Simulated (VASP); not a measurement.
# MgCd2 (P6_3/mmc) in VASP: single point with r2SCAN

Aim: the single point of MgCd2 with r2SCAN.

Everything below comes from runs of VASP 6.6.1. Logs are shortened: lines on timing, memory, paths and dates and some standing lists are left out, and cuts for length are marked.

### 1 The cell of the first run

Symmetry: P6_3/mmc, No. 194, hexagonal system. Conventional cell: a = 3.153 Å, b = 3.153 Å, c = 15.673 Å, α = 90.00°, β = 90.00°, γ = 120.00°. Within 4.1 Å of Mg (site symmetry -6m2) lie 6 Mg at 3.15 Å and 6 Cd at 3.17 Å. Cd (site symmetry 3m) has 9 Cd at 3.15 to 3.22 Å and 3 Mg at 3.17 Å within 4.1 Å.

### 2 Single point, r2SCAN

Input file POSCAR:

```
MgCd2
1.0
    3.1525400000      0.0000000000      0.0000000000
   -1.5762700000      2.7301800000      0.0000000000
    0.0000000000      0.0000000000     15.6730700000
Mg Cd
2 4
Direct
    0.6666666667      0.3333333333      0.2500000000
    0.3333333333      0.6666666667      0.7500000000
    0.3333333333      0.6666666667      0.4152200000
    0.3333333333      0.6666666667      0.0847800000
    0.6666666667      0.3333333333      0.9152200000
    0.6666666667      0.3333333333      0.5847800000
```

Input file INCAR.step1:

```
SYSTEM = MgCd2
  PREC = Accurate
  ENCUT = 660
  ISMEAR = 0
  SIGMA = 0.1
  LREAL = .False.
  LASPH = .True.
  NELM = 120
  NBANDS = 35
  GGA = PE
  ALGO = Normal
  EDIFF = 1E-5
  LWAVE = .True.
  LCHARG = .False.
  GGA_COMPAT = .False.
```

Input file INCAR.step2:

```
SYSTEM = MgCd2
  PREC = Accurate
  ENCUT = 660
  EDIFF = 1E-6
  ISMEAR = 0
  SIGMA = 0.1
  LREAL = .False.
  LASPH = .True.
  NELM = 120
  ALGO = Normal
  ISIF = 2
  LWAVE = .False.
  LCHARG = .True.
  METAGGA = R2SCAN
  LMIXTAU = .True.
  LELF = .True.
  LVHAR = .True.
  NBANDS = 35
  ISTART = 1
  GGA_COMPAT = .False.
```

Input file KPOINTS:

```
Automatic mesh
0
Gamma
  7 7 1
  0 0 0
```

Potentials or basis: VASP PAW PBE potentials, release 64 (Mg, Cd).

On the command line:

```bash
$ cat potpaw_PBE.64/Mg/POTCAR potpaw_PBE.64/Cd/POTCAR > POTCAR
$ cp INCAR.step1 INCAR
$ mpirun -np 1 vasp_std > vasp.out
$ cp INCAR.step2 INCAR
$ mpirun -np 1 vasp_std > vasp.out
```

OUTCAR:

```text
SYSTEM = MgCd2
   PREC = Accurate
   ENCUT = 660
   EDIFF = 1E-6
   ISMEAR = 0
   LREAL = .False.
   LASPH = .True.
   NELM = 120
   ISIF = 2
   METAGGA = R2SCAN
   ISTART = 1

 ion  position               nearest neighbor table
   1  0.667  0.333  0.250-   3 3.17   4 3.17   3 3.17   4 3.17   3 3.17   4 3.17
   2  0.333  0.667  0.750-   5 3.17   6 3.17   5 3.17   6 3.17   5 3.17   6 3.17
   3  0.333  0.667  0.415-   1 3.17   1 3.17   1 3.17   6 3.22   6 3.22   6 3.22
   4  0.333  0.667  0.085-   1 3.17   1 3.17   1 3.17   5 3.22   5 3.22   5 3.22
   5  0.667  0.333  0.915-   2 3.17   2 3.17   2 3.17   4 3.22   4 3.22   4 3.22
   6  0.667  0.333  0.585-   2 3.17   2 3.17   2 3.17   3 3.22   3 3.22   3 3.22

  LATTYP: Found a hexagonal cell.
 ALAT       =     3.1525400000
 C/A-ratio  =     4.9715689571

  Lattice vectors:

 A1 = (   3.1525400000,   0.0000000000,   0.0000000000)
 A2 = (  -1.5762700000,   2.7301800000,   0.0000000000)
 A3 = (   0.0000000000,   0.0000000000,  15.6730700000)

Analysis of symmetry for initial positions (statically):
=====================================================================
 Subroutine PRICEL returns:
 Original cell was already a primitive cell.

 Routine SETGRP: Setting up the symmetry group for a
 hexagonal supercell.

 Subroutine GETGRP returns: Found 24 space group operations
 (whereof 12 operations were pure point group operations)
 out of a pool of 24 trial point group operations.

The static configuration has the point symmetry D_3d.
 The point group associated with its full space group is D_6h.

Analysis of symmetry for dynamics (positions and initial velocities):
=====================================================================
 Subroutine PRICEL returns:
 Original cell was already a primitive cell.

 Routine SETGRP: Setting up the symmetry group for a
 hexagonal supercell.

 Subroutine GETGRP returns: Found 24 space group operations
 (whereof 12 operations were pure point group operations)
 out of a pool of 24 trial point group operations.

The dynamic configuration has the point symmetry D_3d.
 The point group associated with its full space group is D_6h.

 Subroutine INISYM returns: Found 24 space group operations
 (whereof 12 operations are pure point group operations),
 and found     1 'primitive' translations

----------------------------------------------------------------------------------------

                                     Primitive cell

  volume of cell :     134.8981

  direct lattice vectors                    reciprocal lattice vectors
     3.152540000  0.000000000  0.000000000     0.317204540  0.183138108  0.000000000
    -1.576270000  2.730180000  0.000000000     0.000000000  0.366276216  0.000000000
     0.000000000  0.000000000 15.673070000     0.000000000  0.000000000  0.063803709

  length of vectors
     3.152540000  3.152540237 15.673070000     0.366276244  0.366276216  0.063803709

  position of ions in fractional coordinates (direct lattice)
     0.666666667  0.333333333  0.250000000
     0.333333333  0.666666667  0.750000000
     0.333333333  0.666666667  0.415220000
     0.333333333  0.666666667  0.084780000
     0.666666667  0.333333333  0.915220000
     0.666666667  0.333333333  0.584780000

  ion indices of the primitive-cell ions
   primitive index   ion index
                 1           1
                 2           2
                 3           3
                 4           4
                 5           5
                 6           6

----------------------------------------------------------------------------------------

 KPOINTS: Automatic mesh

Automatic generation of k-mesh.
 Grid dimensions read from file:
 generate k-points for:    7    7    1

 Generating k-lattice:

  Cartesian coordinates                     Fractional coordinates (reciprocal lattice)
     0.045314934  0.026162587  0.000000000     0.142857143  0.000000000  0.000000000
     0.000000000  0.052325174  0.000000000     0.000000000  0.142857143  0.000000000
     0.000000000  0.000000000  0.063803709     0.000000000  0.000000000  1.000000000

  Length of vectors
     0.052325178  0.052325174  0.063803709

  Shift w.r.t. Gamma in fractional coordinates (k-lattice)
     0.000000000  0.000000000  0.000000000

 Subroutine IBZKPT returns following result:
 ===========================================

 Found      8 irreducible k-points:

 Following reciprocal coordinates:
            Coordinates               Weight
  0.000000  0.000000  0.000000      1.000000
  0.142857  0.000000  0.000000      6.000000
  0.285714  0.000000  0.000000      6.000000
  0.428571  0.000000  0.000000      6.000000
  0.142857  0.142857  0.000000      6.000000
  0.285714  0.142857  0.000000     12.000000
  0.428571  0.142857  0.000000      6.000000
  0.285714  0.285714  0.000000      6.000000
   k-points           NKPTS =      8   k-points in BZ     NKDIM =      8   number of bands    NBANDS=     35
   number of dos      NEDOS =    301   number of ions     NIONS =      6
   total plane-waves  NPLWV = 109760
   dimension x,y,z NGX =    28 NGY =   28 NGZ =  140
   dimension x,y,z NGXF=    56 NGYF=   56 NGZF=  280
   ions per type =               2   4
   NGX,Y,Z   is equivalent  to a cutoff of  14.77, 14.77, 14.85 a.u.
   NGXF,Y,Z  is equivalent  to a cutoff of  29.53, 29.53, 29.70 a.u.
 SYSTEM =  MgCd2
   PREC   = accura    normal or accurate (medium, high low for compatibility)
   ISTART =      1    job   : 0-new  1-cont  2-samecut
   ICHARG =      0    charge: 1-file 2-atom 10-const
   ISPIN  =      1    spin polarized calculation?
   LNONCOLLINEAR =      F non collinear calculations
   LSORBIT =      F    spin-orbit coupling
   LASPH  =      T    aspherical Exc in radial PAW
   ENCUT  =  660.0 eV  48.51 Ry    6.96 a.u.   6.60  6.60 32.83*2*pi/ulx,y,z
   NELM   =    120;   NELMIN=  2; NELMDL=  0     # of ELM steps
   EDIFF  = 0.1E-05   stopping-criterion for ELM
   LREAL  =      F    real-space projection
   EDIFFG = 0.1E-04   stopping-criterion for IOM
   NSW    =      0    number of steps for IOM
   IBRION =     -1    ionic relax: 0-MD 1-quasi-New 2-CG
   NFREE  =      0    steps in history (QN), initial steepest desc. (CG)
   ISIF   =      2    stress and relaxation
   ISYM   =      2    0-nonsym 1-usesym 2-fastsym
   POTIM  = 0.5000    time-step for ionic-motion
   TEBEG  =    0.0;   TEEND  =   0.0 temperature during run
   PSTRESS=    0.0 pullay stress
   NELECT =      52.0000    total number of electrons
   NUPDOWN=      -1.0000    fix difference up-down
   EMIN   =  10.00;   EMAX   =-10.00  energy-range for DOS
   EFERMI =   0.00;   METHOD = LEGACY
   ISMEAR =     0;   SIGMA  =   0.10  broadening in eV -4-tet -1-fermi 0-gaus
   EFERMI_NEDOS =   21; number of points for ismear=-14 and -15
   IALGO  =     38    algorithm
   IMIX   =      4    mixing-type and parameters
     AMIX     =   0.40;   BMIX     =  1.00
     AMIX_MAG =   1.60;   BMIX_MAG =  1.00
  volume/ion in A,a.u.               =      22.48       151.72
  Fermi-wavevector in a.u.,A,eV,Ry     =   1.191445  2.251504 19.314027  1.419541
  Thomas-Fermi vector in A             =   2.327506
   LORBIT       =      0    0 simple, 1 ext, 2 COOP (PROOUT), +10 PAW based schemes
   METAGGA = R2SCAN    functional components
   LHFCALC =     F    Hartree Fock is set to
   AEXX    =    0.0000 exact exchange contribution
   IVDW    =     0    specifies the selected vdW correction
   LEPSILON=     F    determine dielectric tensor
   LRPA    =     F    only Hartree local field effects (RPA)
 non-spin polarized calculation
 Gauss-broadening in eV      SIGMA  =   0.10
  energy-cutoff  :      660.00
  volume of cell :      134.90
 maximum number of plane-waves:      5261
 NGX is ok and might be reduce to    28
   NGX = 13   NGY = 13   NGZ = 65

 number of electron      52.0000003 magnetization

 Free energy of the ion-electron system (eV)
  ---------------------------------------------------
  ext. energy  EPLUGINS =         0.00000000
  ---------------------------------------------------
  free energy    TOTEN  =       -88.76886717 eV

  energy without entropy =      -88.74909071  energy(sigma->0) =      -88.75897894

 E-fermi :   2.7073     XC(G=0): -10.8087

 val. band max:        2.7024495468   @ k =   0.2857   0.2857   0.0000
 cond. band min:       2.9076603116   @ k =   0.4286   0.1429   0.0000
 fundamental gap:      0.2052107648
 Fermi energy:         2.7073151870

 k-point     1 :       0.0000    0.0000    0.0000
  band No.  band energies     occupation
      1      -7.1743      2.00000
      2      -7.1682      2.00000
      3      -6.9733      2.00000
      4      -6.9595      2.00000
      5      -6.7738      2.00000
      6      -6.7738      2.00000
[... 27 lines left out ...]
     34      15.2127      0.00000
     35      15.2127      0.00000

 k-point     2 :       0.1429    0.0000    0.0000
  band No.  band energies     occupation
      1      -7.0778      2.00000
      2      -7.0681      2.00000
      3      -6.9007      2.00000
      4      -6.8855      2.00000
      5      -6.8316      2.00000
      6      -6.8263      2.00000
[... 27 lines left out ...]
     34      12.5895      0.00000
     35      13.1126      0.00000

 k-point     3 :       0.2857    0.0000    0.0000
  band No.  band energies     occupation
      1      -7.1569      2.00000
      2      -7.1542      2.00000
      3      -7.0164      2.00000
      4      -7.0097      2.00000
      5      -6.8907      2.00000
      6      -6.8710      2.00000
[... 27 lines left out ...]
     34       9.1326      0.00000
     35      11.2537      0.00000
[... 115 lines left out ...]
 k-point     7 :       0.4286    0.1429    0.0000
  band No.  band energies     occupation
      1      -7.1664      2.00000
      2      -7.1646      2.00000
      3      -7.0916      2.00000
      4      -7.0761      2.00000
      5      -7.0263      2.00000
      6      -7.0218      2.00000
[... 27 lines left out ...]
     34       7.3080      0.00000
     35       7.5631      0.00000

 k-point     8 :       0.2857    0.2857    0.0000
  band No.  band energies     occupation
      1      -6.9924      2.00000
      2      -6.9834      2.00000
      3      -6.9320      2.00000
      4      -6.9195      2.00000
      5      -6.8611      2.00000
      6      -6.8567      2.00000
[... 27 lines left out ...]
     34       6.1525      0.00000
     35       6.3270      0.00000

------------------------ aborting loop because EDIFF is reached ----------------------------------------

  FORCE on cell =-STRESS in cart. coord.  units (eV):
  Direction    XX          YY          ZZ          XY          YZ          ZX
  --------------------------------------------------------------------------------------
  -------------------------------------------------------------------------------------
  Total       -3.0570122     -3.0570128      1.1350213      0.0000000     -0.0000000      0.0000000
  in kB      -36.3079559    -36.3079632     13.4805815      0.0000000     -0.0000000      0.0000000
  external PRESSURE =     -19.7117792 kB  Pullay stress =       0.0000000 kB

 VOLUME and BASIS-vectors are now :
 -----------------------------------------------------------------------------
  energy-cutoff  :      660.00
  volume of cell :      134.90
      direct lattice vectors                 reciprocal lattice vectors
     3.152540000  0.000000000  0.000000000     0.317204540  0.183138108  0.000000000
    -1.576270000  2.730180000  0.000000000     0.000000000  0.366276216  0.000000000
     0.000000000  0.000000000 15.673070000     0.000000000  0.000000000  0.063803709

 POSITION                                       TOTAL-FORCE (eV/Angst)
 -----------------------------------------------------------------------------------
      1.57627      0.91006      3.91827         0.000000      0.000000      0.000000
     -0.00000      1.82012     11.75480         0.000000     -0.000000      0.000000
     -0.00000      1.82012      6.50777        -0.000000     -0.000000      0.039262
     -0.00000      1.82012      1.32876         0.000000     -0.000000     -0.039262
      1.57627      0.91006     14.34431         0.000000      0.000000      0.039262
      1.57627      0.91006      9.16530        -0.000000      0.000000     -0.039262
 -----------------------------------------------------------------------------------
    total drift:                                0.000000     -0.000000      0.000000

  FREE ENERGIE OF THE ION-ELECTRON SYSTEM (eV)
  ---------------------------------------------------
  free  energy   TOTEN  =       -88.7688671719 eV

  energy  without entropy=      -88.7490907146  energy(sigma->0) =      -88.75897894
```

Run time: 4.4 min. Hardware: 1 thread of Intel Xeon 8481C, shared host; peak memory 0.37 GiB.

What came out:

- Free energy: -88.7689 eV
- Pressure: -2.0 GPa
- Largest force: 0.039 eV/Å
- Band gap on the k mesh: zero (bands 26 and 27 overlap by 2.49 eV)

Forces in eV/Å, atoms in the order of the input:
```
Mg   0.000  0.000  0.000
Mg   0.000  0.000  0.000
Cd   0.000  0.000  0.039
Cd   0.000  0.000 -0.039
Cd   0.000  0.000  0.039
Cd   0.000  0.000 -0.039
```

Caveat: the k points lie up to 0.40 Å⁻¹ apart, too coarse for converged energies and pressures of a metal; the PAW data sets were made with another functional, which shifts forces and pressure a little.

The gap in the log of VASP goes by the Fermi energy; the results here count the filled bands.